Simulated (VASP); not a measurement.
# MnHg in VASP: notebook

Runs on MnHg. Level: PBEsol. Tasks: single point.

Everything below comes from runs of VASP 6.6.1. Logs are shortened: lines on timing, memory, paths and dates and some standing lists are left out, and cuts for length are marked.

## Step 1: The cell of the first run

The typed cell holds 2 atoms: a = 2.988 Å, b = 2.988 Å, c = 2.989 Å, α = 90.00°, β = 90.00°, γ = 90.00°.

## Step 2: Single point, PBEsol, collinear spin, ferromagnetic start

Input file INCAR:

```
PREC = Accurate
ENCUT = 520
EDIFF = 1E-6
ISMEAR = 0
SIGMA = 0.1
LREAL = False
LASPH = True
NELM = 150
ALGO = Normal
ISIF = 2
LWAVE = False
LCHARG = False
ISPIN = 2
MAGMOM = 3.47 0
LORBIT = 11
LMAXMIX = 4
GGA = PS
NBANDS = 24
```

Input file KPOINTS:

```
Automatic mesh
0
Gamma
  14 14 14
```

Input file POSCAR:

```
MnHg
1.0
    2.9882524637      0.0000000000      0.0000000000
    0.0000000000      2.9882524637      0.0000000000
    0.0000000000      0.0000000000      2.9885609609
Mn Hg
1 1
Direct
    0.5000000000      0.5000000000      0.5000000000
    0.0000000000      0.0000000000      0.0000000000
```

Potentials or basis: VASP PAW PBE potentials, release 64 (Mn_pv, Hg).

Started as:

```console
> cat potpaw_PBE.64/Mn_pv/POTCAR potpaw_PBE.64/Hg/POTCAR > POTCAR
> mpirun -np 1 vasp_std > vasp.out
```

OUTCAR:

```text
PREC = Accurate
   ENCUT = 520
   EDIFF = 1E-6
   ISMEAR = 0
   LREAL = False
   LASPH = True
   NELM = 150
   ISIF = 2
   ISPIN = 2
   LORBIT = 11
   GGA = PS

 ion  position               nearest neighbor table
   1  0.500  0.500  0.500-   2 2.59   2 2.59   2 2.59   2 2.59   2 2.59   2 2.59   2 2.59   2 2.59

   2  0.000  0.000  0.000-   1 2.59   1 2.59   1 2.59   1 2.59   1 2.59   1 2.59   1 2.59   1 2.59

  LATTYP: Found a simple tetragonal cell.
 ALAT       =     2.9882524637
 C/A-ratio  =     1.0001032367

  Lattice vectors:

 A1 = (   2.9882524637,   0.0000000000,   0.0000000000)
 A2 = (   0.0000000000,   2.9882524637,   0.0000000000)
 A3 = (   0.0000000000,   0.0000000000,   2.9885609609)

Analysis of symmetry for initial positions (statically):
=====================================================================
 Subroutine PRICEL returns:
 Original cell was already a primitive cell.

 Routine SETGRP: Setting up the symmetry group for a
 simple tetragonal supercell.

 Subroutine GETGRP returns: Found 16 space group operations
 (whereof 16 operations were pure point group operations)
 out of a pool of 16 trial point group operations.

The static configuration has the point symmetry D_4h.

Analysis of symmetry for dynamics (positions and initial velocities):
=====================================================================
 Subroutine PRICEL returns:
 Original cell was already a primitive cell.

 Routine SETGRP: Setting up the symmetry group for a
 simple tetragonal supercell.

 Subroutine GETGRP returns: Found 16 space group operations
 (whereof 16 operations were pure point group operations)
 out of a pool of 16 trial point group operations.

The dynamic configuration has the point symmetry D_4h.

Analysis of structural, dynamic, and magnetic symmetry:
=====================================================================
 Subroutine PRICEL returns:
 Original cell was already a primitive cell.

 Routine SETGRP: Setting up the symmetry group for a
 simple tetragonal supercell.

 Subroutine GETGRP returns: Found 16 space group operations
 (whereof 16 operations were pure point group operations)
 out of a pool of 16 trial point group operations.

The overall configuration has the point symmetry D_4h.

 Subroutine INISYM returns: Found 16 space group operations
 (whereof 16 operations are pure point group operations),
 and found     1 'primitive' translations

----------------------------------------------------------------------------------------

                                     Primitive cell
[... 109 lines left out ...]
   IMIX   =      4    mixing-type and parameters
     AMIX     =   0.40;   BMIX     =  1.00
     AMIX_MAG =   1.60;   BMIX_MAG =  1.00
  volume/ion in A,a.u.               =      13.34        90.05
  Fermi-wavevector in a.u.,A,eV,Ry     =   1.601853  3.027063 34.911629  2.565932
  Thomas-Fermi vector in A             =   2.698766
   LORBIT       =     11    0 simple, 1 ext, 2 COOP (PROOUT), +10 PAW based schemes
   GGA     = PS    functional components
   LHFCALC =     F    Hartree Fock is set to
   AEXX    =    0.0000 exact exchange contribution
   IVDW    =     0    specifies the selected vdW correction
   LEPSILON=     F    determine dielectric tensor
   LRPA    =     F    only Hartree local field effects (RPA)
 spin polarized calculation
 Gauss-broadening in eV      SIGMA  =   0.10
  energy-cutoff  :      520.00
  volume of cell :       26.69
 maximum number of plane-waves:       739
 NGX is ok and might be reduce to    24
   NGX = 11   NGY = 11   NGZ = 11

 number of electron      25.0000003 magnetization       2.8024887

 Free energy of the ion-electron system (eV)
  ---------------------------------------------------
  ext. energy  EPLUGINS =         0.00000000
  ---------------------------------------------------
  free energy    TOTEN  =        -8.77620805 eV

  energy without entropy =       -8.76796984  energy(sigma->0) =       -8.77208894

 E-fermi :   8.3862     XC(G=0): -13.6316

 val. band max:        8.3829156579   @ k =   0.4286   0.0714   0.0000
 cond. band min:       8.3916059093   @ k =   0.1429   0.1429   0.5000
 fundamental gap:      0.0086902514
 Fermi energy:         8.3861677973

 spin component 1

 k-point     1 :       0.0000    0.0000    0.0000
  band No.  band energies     occupation
      1     -40.5912      1.00000
      2     -40.5910      1.00000
      3     -40.5910      1.00000
      4      -3.4159      1.00000
      5      -1.4837      1.00000
      6      -1.4835      1.00000
[... 637 lines left out ...]
     23      30.7930      0.00000
     24      31.4583      0.00000

 [... further k-points ...]

 spin component 2

 k-point     1 :       0.0000    0.0000    0.0000
  band No.  band energies     occupation
      1     -37.6697      1.00000
      2     -37.6697      1.00000
      3     -37.6697      1.00000
      4      -3.2283      1.00000
      5      -1.4421      1.00000
      6      -1.4418      1.00000
[... 637 lines left out ...]
     23      31.2463      0.00000
     24      31.8991      0.00000

 [... further k-points ...]
[... 5 lines left out ...]
  --------------------------------------------------------------------------------------
  -------------------------------------------------------------------------------------
  Total        7.1489155      7.1489155      7.1502479      0.0000000      0.0000000      0.0000000
  in kB      429.1944076    429.1944076    429.2743972      0.0000000      0.0000000      0.0000000
  external PRESSURE =     429.2210708 kB  Pullay stress =       0.0000000 kB

 VOLUME and BASIS-vectors are now :
 -----------------------------------------------------------------------------
  energy-cutoff  :      520.00
  volume of cell :       26.69
      direct lattice vectors                 reciprocal lattice vectors
     2.988252464  0.000000000  0.000000000     0.334643747  0.000000000  0.000000000
     0.000000000  2.988252464  0.000000000     0.000000000  0.334643747  0.000000000
     0.000000000  0.000000000  2.988560961     0.000000000  0.000000000  0.334609203

 POSITION                                       TOTAL-FORCE (eV/Angst)
 -----------------------------------------------------------------------------------
      1.49413      1.49413      1.49428         0.000000      0.000000      0.000000
      0.00000      0.00000      0.00000         0.000000      0.000000      0.000000
 -----------------------------------------------------------------------------------
    total drift:                                0.000000      0.000000     -0.000000

  FREE ENERGIE OF THE ION-ELECTRON SYSTEM (eV)
  ---------------------------------------------------
  free  energy   TOTEN  =        -8.7762080468 eV

  energy  without entropy=       -8.7679698432  energy(sigma->0) =       -8.77208894

 total charge

# of ion       s       p       d       tot
------------------------------------------
    1        0.299   6.299   5.236  11.834
    2        0.878   0.786   9.308  10.972
--------------------------------------------------
tot          1.177   7.085  14.544  22.806

 magnetization (x)

# of ion       s       p       d       tot
------------------------------------------
    1        0.006   0.001   2.783   2.790
    2       -0.042  -0.058   0.057  -0.043
--------------------------------------------------
tot         -0.036  -0.056   2.840   2.747
```

stdout:

```text
POSCAR found type information on POSCAR MnHg
 POSCAR found :  2 types and       2 ions
 scaLAPACK will be used
 -----------------------------------------------------------------------------
|                                                                             |
|                                                                             |
|     You enforced a specific xc type in the INCAR file but a different       |
|     I HOPE YOU KNOW WHAT YOU ARE DOING!                                     |
|                                                                             |
 -----------------------------------------------------------------------------

 LDA part: xc-table for (Slater+PW92), standard interpolation
 POSCAR, INCAR and KPOINTS ok, starting setup
 FFT: planning ... GRIDC
 FFT: planning ... GRID_SOFT
 FFT: planning ... GRID
 WAVECAR not read
 entering main loop
```

Run time: 84 s. Hardware: 1 thread of Intel Xeon 6975P-C (Granite Rapids), shared host; peak memory 0.37 GiB.

Results:

```yaml
Free_energy: -8.7762 eV
Pressure: 42.9 GPa
Net_moment: 2.80 μB per cell
Site_moments: Mn +2.79; Hg -0.04 μB
Valence_electrons_inside_the_program's_atomic_spheres: Mn 11.83; Hg 10.97
```

Caveat: the cell stands under pressure; the PAW data sets were made with another functional, which shifts forces and pressure a little; spin-orbit coupling is left out, which moves the levels of the heavy elements.

## Step 3: Single point, PBEsol, collinear spin, ferromagnetic start

This run uses another cell than the first one, of 15.55 Å³/atom.

Input file INCAR:

```
SYSTEM = MnHg
PREC = Accurate ; ENCUT = 520
EDIFF = 1E-7 ; ISMEAR = 0
SIGMA = 0.1 ; LREAL = .False.
LASPH = .True. ; NELM = 150
ALGO = Normal ; ISIF = 2
LWAVE = .False. ; LCHARG = .True.
ISPIN = 2 ; MAGMOM = 3.95 0
LORBIT = 11 ; LMAXMIX = 4
GGA = PS ; LELF = .True.
LVHAR = .True. ; NBANDS = 24
```

Input file KPOINTS:

```
regular mesh
0
Gamma
  12 12 12
  0 0 0
```

Input file POSCAR:

```
MnHg
1.0
    3.1446081300      0.0000000000      0.0000000000
    0.0000000000      3.1446081300      0.0000000000
    0.0000000000      0.0000000000      3.1447876134
Mn Hg
1 1
Direct
    0.5000000000      0.5000000000      0.5000000000
    0.0000000000      0.0000000000      0.0000000000
```

Potentials or basis: VASP PAW PBE potentials, release 64 (Mn_pv, Hg).

Started as:

```console
> cat potpaw_PBE.64/Mn_pv/POTCAR potpaw_PBE.64/Hg/POTCAR > POTCAR
> mpirun -np 1 vasp_std > vasp.out
```

Wall time 2.8 min (1 thread of AMD EPYC 7R13 (Zen 3), shared host); peak memory 0.29 GiB.

The run converged. Its results:

```
Free energy                                           : -9.4656 eV
Pressure                                              : 11.2 GPa
Net moment                                            : 3.44 μB per cell
Site moments                                          : Mn +3.40; Hg -0.06 μB
Valence electrons inside the program's atomic spheres : Mn 11.58; Hg 10.74
```

Levels at points of the mesh, in eV from the Fermi level:
Spin up:
| k point | band 12 | band 13 | band 14 | band 15 | band 16 | band 17 |
| --- | --- | --- | --- | --- | --- | --- |
| (0.00, 0.00, 0.00) | -1.45 | -1.45 | -1.45 | 5.58 | 5.58 | 5.58 |
| (0.50, 0.00, 0.00) | -2.46 | -2.46 | -1.78 | -0.85 | 11.60 | 11.61 |
| (0.50, 0.50, 0.00) | -1.88 | -1.44 | -1.44 | -1.32 | 1.80 | 4.34 |
| (0.00, 0.00, 0.50) | -2.46 | -2.46 | -1.78 | -0.85 | 11.60 | 11.60 |
| (0.50, 0.00, 0.50) | -1.88 | -1.44 | -1.44 | -1.32 | 1.80 | 4.34 |
| (0.50, 0.50, 0.50) | -1.29 | -1.29 | 1.35 | 5.01 | 5.01 | 5.01 |
Spin down:
| k point | band 8 | band 9 | band 10 | band 11 | band 12 | band 13 | band 14 | band 15 |
| --- | --- | --- | --- | --- | --- | --- | --- | --- |
| (0.00, 0.00, 0.00) | -7.25 | -7.25 | 0.21 | 0.21 | 1.71 | 1.71 | 1.71 | 5.97 |
| (0.50, 0.00, 0.00) | -7.09 | -5.02 | -4.88 | -0.40 | 0.35 | 0.36 | 1.42 | 2.26 |
| (0.50, 0.50, 0.00) | -6.48 | -3.47 | -1.62 | -1.62 | 0.52 | 1.57 | 1.57 | 2.04 |
| (0.00, 0.00, 0.50) | -7.09 | -5.02 | -4.88 | -0.40 | 0.35 | 0.35 | 1.42 | 2.26 |
| (0.50, 0.00, 0.50) | -6.48 | -3.47 | -1.62 | -1.62 | 0.52 | 1.57 | 1.57 | 2.04 |
| (0.50, 0.50, 0.50) | -6.44 | -1.99 | -1.99 | -1.99 | 1.28 | 2.08 | 2.08 | 6.51 |

Caveat: the cell stands under pressure; the PAW data sets were made with another functional, which shifts forces and pressure a little; spin-orbit coupling is left out, which moves the levels of the heavy elements.
